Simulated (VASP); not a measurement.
# TiPd (Pm-3m) in VASP: notebook

The runs below take TiPd through single point, with PBEsol.

All numbers are computed with VASP 6.6.1; they aren't measurements. Logs are shortened: lines on timing, memory, paths and dates and some standing lists are left out, and cuts for length are marked.

### 1 The cell of the first run

It takes space group Pm-3m (No. 221, cubic). The conventional cell has a = 3.159 Å, b = 3.159 Å, c = 3.159 Å, α = 90.00°, β = 90.00°, γ = 90.00°. Around Ti (site symmetry m-3m) lie 8 Pd at 2.74 Å. Around Pd (site symmetry m-3m) lie 8 Ti at 2.74 Å.

### 2 Single point, PBEsol (volume scaled by 0.98)

INCAR reads:

```
SYSTEM = TiPd
  ALGO = Normal
  EDIFF = 1E-7
  ENCUT = 520
  GGA = PS
  ISIF = 2
  ISMEAR = -1
  LASPH = .TRUE.
  LCHARG = .FALSE.
  LREAL = .FALSE.
  LWAVE = .FALSE.
  NBANDS = 18
  NELM = 100
  PREC = Accurate
  SIGMA = 0.08
```

KPOINTS reads:

```
k-points
0
G
  13 13 13
  0 0 0
```

POSCAR reads:

```
TiPd
1.0
    3.1586570750      0.0000000000      0.0000000000
    0.0000000000      3.1586570750      0.0000000000
    0.0000000000      0.0000000000      3.1586570750
Ti Pd
1 1
Direct
    0.5000000000      0.5000000000      0.5000000000
    0.0000000000      0.0000000000      0.0000000000
```

Potentials or basis: VASP PAW PBE potentials, release 64 (Ti_sv, Pd).

The run is started by

```bash
cat potpaw_PBE.64/Ti_sv/POTCAR potpaw_PBE.64/Pd/POTCAR > POTCAR
mpirun -np 1 vasp_std > vasp.out
```

OUTCAR:

```text
SYSTEM = TiPd
   EDIFF = 1E-7
   ENCUT = 520
   GGA = PS
   ISIF = 2
   ISMEAR = -1
   LASPH = .TRUE.
   LREAL = .FALSE.
   NELM = 100
   PREC = Accurate

 ion  position               nearest neighbor table
   1  0.500  0.500  0.500-   2 2.74   2 2.74   2 2.74   2 2.74   2 2.74   2 2.74   2 2.74   2 2.74

   2  0.000  0.000  0.000-   1 2.74   1 2.74   1 2.74   1 2.74   1 2.74   1 2.74   1 2.74   1 2.74

  LATTYP: Found a simple cubic cell.
 ALAT       =     3.1586570750

  Lattice vectors:

 A1 = (   3.1586570750,   0.0000000000,   0.0000000000)
 A2 = (   0.0000000000,   3.1586570750,   0.0000000000)
 A3 = (   0.0000000000,   0.0000000000,   3.1586570750)

Analysis of symmetry for initial positions (statically):
=====================================================================
 Subroutine PRICEL returns:
 Original cell was already a primitive cell.

 Routine SETGRP: Setting up the symmetry group for a
 simple cubic supercell.

 Subroutine GETGRP returns: Found 48 space group operations
 (whereof 48 operations were pure point group operations)
 out of a pool of 48 trial point group operations.

The static configuration has the point symmetry O_h .

Analysis of symmetry for dynamics (positions and initial velocities):
=====================================================================
 Subroutine PRICEL returns:
 Original cell was already a primitive cell.

 Routine SETGRP: Setting up the symmetry group for a
 simple cubic supercell.

 Subroutine GETGRP returns: Found 48 space group operations
 (whereof 48 operations were pure point group operations)
 out of a pool of 48 trial point group operations.

The dynamic configuration has the point symmetry O_h .

 Subroutine INISYM returns: Found 48 space group operations
 (whereof 48 operations are pure point group operations),
 and found     1 'primitive' translations

----------------------------------------------------------------------------------------

                                     Primitive cell

  volume of cell :      31.5143

  direct lattice vectors                    reciprocal lattice vectors
     3.158657075  0.000000000  0.000000000     0.316590240  0.000000000  0.000000000
     0.000000000  3.158657075  0.000000000     0.000000000  0.316590240  0.000000000
     0.000000000  0.000000000  3.158657075     0.000000000  0.000000000  0.316590240

  length of vectors
     3.158657075  3.158657075  3.158657075     0.316590240  0.316590240  0.316590240

  position of ions in fractional coordinates (direct lattice)
     0.500000000  0.500000000  0.500000000
     0.000000000  0.000000000  0.000000000

  ion indices of the primitive-cell ions
   primitive index   ion index
                 1           1
                 2           2

----------------------------------------------------------------------------------------

 KPOINTS: k-points

Automatic generation of k-mesh.
 Grid dimensions read from file:
 generate k-points for:   13   13   13

 Generating k-lattice:

  Cartesian coordinates                     Fractional coordinates (reciprocal lattice)
     0.024353095  0.000000000  0.000000000     0.076923077  0.000000000  0.000000000
     0.000000000  0.024353095  0.000000000     0.000000000  0.076923077  0.000000000
     0.000000000  0.000000000  0.024353095     0.000000000  0.000000000  0.076923077

  Length of vectors
     0.024353095  0.024353095  0.024353095

  Shift w.r.t. Gamma in fractional coordinates (k-lattice)
     0.000000000  0.000000000  0.000000000

 Subroutine IBZKPT returns following result:
 ===========================================

 Found     84 irreducible k-points:

 Following reciprocal coordinates:
            Coordinates               Weight
  0.000000  0.000000  0.000000      1.000000
  0.076923  0.000000  0.000000      6.000000
  0.153846  0.000000  0.000000      6.000000
  0.230769  0.000000  0.000000      6.000000
  0.307692  0.000000  0.000000      6.000000
  0.384615  0.000000  0.000000      6.000000
[... 16 lines left out ...]
  0.307692  0.307692  0.000000     12.000000
  0.384615  0.307692  0.000000     24.000000
 [... further k-points ...]
   k-points           NKPTS =     84   k-points in BZ     NKDIM =     84   number of bands    NBANDS=     18
   number of dos      NEDOS =    301   number of ions     NIONS =      2
   total plane-waves  NPLWV =  13824
   dimension x,y,z NGX =    24 NGY =   24 NGZ =   24
   dimension x,y,z NGXF=    48 NGYF=   48 NGZF=   48
   ions per type =               1   1
   NGX,Y,Z   is equivalent  to a cutoff of  12.63, 12.63, 12.63 a.u.
   NGXF,Y,Z  is equivalent  to a cutoff of  25.26, 25.26, 25.26 a.u.
 SYSTEM =  TiPd
   PREC   = accura    normal or accurate (medium, high low for compatibility)
   ISTART =      0    job   : 0-new  1-cont  2-samecut
   ICHARG =      2    charge: 1-file 2-atom 10-const
   ISPIN  =      1    spin polarized calculation?
   LNONCOLLINEAR =      F non collinear calculations
   LSORBIT =      F    spin-orbit coupling
   LASPH  =      T    aspherical Exc in radial PAW
   ENCUT  =  520.0 eV  38.22 Ry    6.18 a.u.   5.87  5.87  5.87*2*pi/ulx,y,z
   NELM   =    100;   NELMIN=  2; NELMDL= -5     # of ELM steps
   EDIFF  = 0.1E-06   stopping-criterion for ELM
   LREAL  =      F    real-space projection
   EDIFFG = 0.1E-05   stopping-criterion for IOM
   NSW    =      0    number of steps for IOM
   IBRION =     -1    ionic relax: 0-MD 1-quasi-New 2-CG
   NFREE  =      0    steps in history (QN), initial steepest desc. (CG)
   ISIF   =      2    stress and relaxation
   ISYM   =      2    0-nonsym 1-usesym 2-fastsym
   POTIM  = 0.5000    time-step for ionic-motion
   TEBEG  =    0.0;   TEEND  =   0.0 temperature during run
   PSTRESS=    0.0 pullay stress
   NELECT =      22.0000    total number of electrons
   NUPDOWN=      -1.0000    fix difference up-down
   EMIN   =  10.00;   EMAX   =-10.00  energy-range for DOS
   EFERMI =   0.00;   METHOD = LEGACY
   ISMEAR =    -1;   SIGMA  =   0.08  broadening in eV -4-tet -1-fermi 0-gaus
   EFERMI_NEDOS =   21; number of points for ismear=-14 and -15
   IALGO  =     38    algorithm
   IMIX   =      4    mixing-type and parameters
     AMIX     =   0.40;   BMIX     =  1.00
     AMIX_MAG =   1.60;   BMIX_MAG =  1.00
  volume/ion in A,a.u.               =      15.76       106.33
  Fermi-wavevector in a.u.,A,eV,Ry     =   1.452267  2.744387 28.695782  2.109081
  Thomas-Fermi vector in A             =   2.569669
   LORBIT       =      0    0 simple, 1 ext, 2 COOP (PROOUT), +10 PAW based schemes
   GGA     = PS    functional components
   LHFCALC =     F    Hartree Fock is set to
   AEXX    =    0.0000 exact exchange contribution
   IVDW    =     0    specifies the selected vdW correction
   LEPSILON=     F    determine dielectric tensor
   LRPA    =     F    only Hartree local field effects (RPA)
 non-spin polarized calculation
  energy-cutoff  :      520.00
  volume of cell :       31.51
 maximum number of plane-waves:       868
 NGX is ok and might be reduce to    24
   NGX = 11   NGY = 11   NGZ = 11

 number of electron      21.9999998 magnetization

 Free energy of the ion-electron system (eV)
  ---------------------------------------------------
  ext. energy  EPLUGINS =         0.00000000
  ---------------------------------------------------
  free energy    TOTEN  =       -15.27747077 eV

  energy without entropy =      -15.21276993  energy(sigma->0) =      -15.24512035

 E-fermi :   9.7656     XC(G=0): -12.5573

 val. band max:        9.7564293362   @ k =   0.3846   0.3846   0.0769
 cond. band min:       9.7843768489   @ k =   0.4615   0.2308   0.0000
 fundamental gap:      0.0279475127
 Fermi energy:         9.7656355699

 k-point     1 :       0.0000    0.0000    0.0000
  band No.  band energies     occupation
      1     -47.5143      2.00000
      2     -23.7618      2.00000
      3     -23.7618      2.00000
      4     -23.7618      2.00000
      5       2.3415      2.00000
      6       4.5470      2.00000
[... 10 lines left out ...]
     17      17.7987      0.00000
     18      17.7987      0.00000

 k-point     2 :       0.0769    0.0000    0.0000
  band No.  band energies     occupation
      1     -47.5134      2.00000
      2     -23.7719      2.00000
      3     -23.7613      2.00000
      4     -23.7613      2.00000
      5       2.4505      2.00000
      6       4.5877      2.00000
[... 10 lines left out ...]
     17      18.0823      0.00000
     18      18.0823      0.00000

 k-point     3 :       0.1538    0.0000    0.0000
  band No.  band energies     occupation
      1     -47.5108      2.00000
      2     -23.7998      2.00000
      3     -23.7598      2.00000
      4     -23.7598      2.00000
      5       2.7685      2.00000
      6       4.7054      2.00000
[... 10 lines left out ...]
     17      18.8491      0.00000
     18      18.8491      0.00000

 k-point     4 :       0.2308    0.0000    0.0000
  band No.  band energies     occupation
      1     -47.5071      2.00000
      2     -23.8389      2.00000
      3     -23.7576      2.00000
      4     -23.7576      2.00000
      5       3.2649      2.00000
      6       4.8859      2.00000
[... 375 lines left out ...]
      4     -23.7450      2.00000
      5       4.8591      2.00000
      6       5.0612      2.00000
[... 10 lines left out ...]
     17      19.5572      0.00000
     18      20.9269      0.00000

 k-point    23 :       0.3077    0.3077    0.0000
  band No.  band energies     occupation
      1     -47.4934      2.00000
      2     -23.8689      2.00000
      3     -23.8608      2.00000
      4     -23.7455      2.00000
      5       4.5086      2.00000
      6       5.0628      2.00000
[... 10 lines left out ...]
     17      17.3743      0.00000
     18      21.8161      0.00000

 k-point    24 :       0.3846    0.3077    0.0000
  band No.  band energies     occupation
      1     -47.4905      2.00000
      2     -23.8966      2.00000
      3     -23.8602      2.00000
      4     -23.7426      2.00000
      5       4.6178      2.00000
      6       4.9399      2.00000
[... 10 lines left out ...]
     17      17.7062      0.00000
     18      20.6246      0.00000

 [... further k-points ...]

------------------------ aborting loop because EDIFF is reached ----------------------------------------

  FORCE on cell =-STRESS in cart. coord.  units (eV):
  Direction    XX          YY          ZZ          XY          YZ          ZX
  --------------------------------------------------------------------------------------
  -------------------------------------------------------------------------------------
  Total       -0.7831161     -0.7831161     -0.7831161      0.0000000      0.0000000     -0.0000000
  in kB      -39.8134036    -39.8134036    -39.8134036      0.0000000      0.0000000     -0.0000000
  external PRESSURE =     -39.8134036 kB  Pullay stress =       0.0000000 kB

 VOLUME and BASIS-vectors are now :
 -----------------------------------------------------------------------------
  energy-cutoff  :      520.00
  volume of cell :       31.51
      direct lattice vectors                 reciprocal lattice vectors
     3.158657075  0.000000000  0.000000000     0.316590240  0.000000000  0.000000000
     0.000000000  3.158657075  0.000000000     0.000000000  0.316590240  0.000000000
     0.000000000  0.000000000  3.158657075     0.000000000  0.000000000  0.316590240

 POSITION                                       TOTAL-FORCE (eV/Angst)
 -----------------------------------------------------------------------------------
      1.57933      1.57933      1.57933         0.000000      0.000000      0.000000
      0.00000      0.00000      0.00000         0.000000      0.000000      0.000000
 -----------------------------------------------------------------------------------
    total drift:                                0.000000      0.000000     -0.000000

  FREE ENERGIE OF THE ION-ELECTRON SYSTEM (eV)
  ---------------------------------------------------
  free  energy   TOTEN  =       -15.2774707725 eV

  energy  without entropy=      -15.2127699315  energy(sigma->0) =      -15.24512035
```

Run time: 22 s. Hardware: 1 thread of Intel Xeon Platinum 8488C (Sapphire Rapids), shared host; peak memory 0.17 GiB.

What came out:

```yaml
Free_energy: -15.2775 eV
Pressure: -4.0 GPa
Band_gap_on_the_k_mesh: none (metal or under the smearing width)
```

Caveat: the PAW data sets were made with another functional, which shifts forces and pressure a little.

### 3 Single point, PBEsol (volume scaled by 0.99)

INCAR reads:

```
SYSTEM = TiPd
  PREC = Accurate
  ENCUT = 520
  EDIFF = 1E-6
  ISMEAR = -1
  SIGMA = 0.08
  LREAL = .FALSE.
  LASPH = .TRUE.
  NELM = 100
  ALGO = Normal
  ISIF = 2
  LWAVE = .FALSE.
  LCHARG = .TRUE.
  GGA = PS
  LELF = .TRUE.
  LVHAR = .TRUE.
  NBANDS = 18
```

KPOINTS reads:

```
regular mesh
0
G
  13 13 13
  0 0 0
```

POSCAR reads:

```
TiPd
1.0
    3.1693644690      0.0000000000      0.0000000000
    0.0000000000      3.1693644690      0.0000000000
    0.0000000000      0.0000000000      3.1693644690
Ti Pd
1 1
Direct
    0.5000000000      0.5000000000      0.5000000000
    0.0000000000      0.0000000000      0.0000000000
```

Potentials or basis: VASP PAW PBE potentials, release 64 (Ti_sv, Pd).

The run is started by

```bash
cat potpaw_PBE.64/Ti_sv/POTCAR potpaw_PBE.64/Pd/POTCAR > POTCAR
mpirun -np 1 vasp_std > vasp.out
```

Wall time 26 s (1 thread of Intel Xeon Platinum 8488C (Sapphire Rapids), shared host); peak memory 0.17 GiB.

The run converged. Its results:

```
Free energy            : -15.2681 eV
Pressure               : -5.5 GPa
Band gap on the k mesh : none (metal or under the smearing width)
```

Levels at points of the mesh, in eV from the Fermi level:
```
           k point  band 8  band 9  band 10  band 11  band 12  band 13  band 14  band 15
(0.00, 0.00, 0.00)   -3.02   -3.02    -3.02     0.46     0.46     2.15     2.15     2.15
```

Caveat: the PAW data sets were made with another functional, which shifts forces and pressure a little.

### 4 Single point, PBEsol (volume scaled by 1.01)

INCAR is that of step 3.

KPOINTS reads:

```
Automatic mesh
0
G
  13 13 13
  0 0 0
```

POSCAR reads:

```
TiPd
1.0
    3.1905648617      0.0000000000      0.0000000000
    0.0000000000      3.1905648617      0.0000000000
    0.0000000000      0.0000000000      3.1905648617
Ti Pd
1 1
Direct
    0.5000000000      0.5000000000      0.5000000000
    0.0000000000      0.0000000000      0.0000000000
```

The run is started by

```bash
cat potpaw_PBE.64/Ti_sv/POTCAR potpaw_PBE.64/Pd/POTCAR > POTCAR
mpirun -np 1 vasp_std > vasp.out
```

Run time: 21 s. Hardware: 1 thread of Intel Xeon Platinum 8488C (Sapphire Rapids), shared host; peak memory 0.17 GiB.

Results (log left out):

* Free energy: -15.2408 eV
* Pressure: -8.3 GPa
* Band gap on the k mesh: none (metal or under the smearing width)

Levels at points of the mesh, in eV from the Fermi level:
| k point | band 9 | band 10 | band 11 | band 12 | band 13 | band 14 |
| --- | --- | --- | --- | --- | --- | --- |
| (0.00, 0.00, 0.00) | -2.96 | -2.96 | 0.45 | 0.45 | 2.09 | 2.09 |

Caveat: the PAW data sets were made with another functional, which shifts forces and pressure a little.

### 5 Summary

| cell | gap on the mesh (eV) | pressure (GPa) |
| --- | --- | --- |
| volume scaled by 0.98 | none | -4.0 |
| volume scaled by 0.99 | none | -5.5 |
| volume scaled by 1.01 | none | -8.3 |

Alike in all rows: task single point; level PBEsol; potentials or basis VASP PAW PBE potentials, release 64 (Ti_sv, Pd); no spin polarisation; k mesh 13 × 13 × 13; cutoff (eV) 520; smearing fermi-dirac 0.08 eV.

Caveats: the PAW data sets were made with another functional, which shifts forces and pressure a little.

Absolute energies hang on the potentials; compare differences alone.
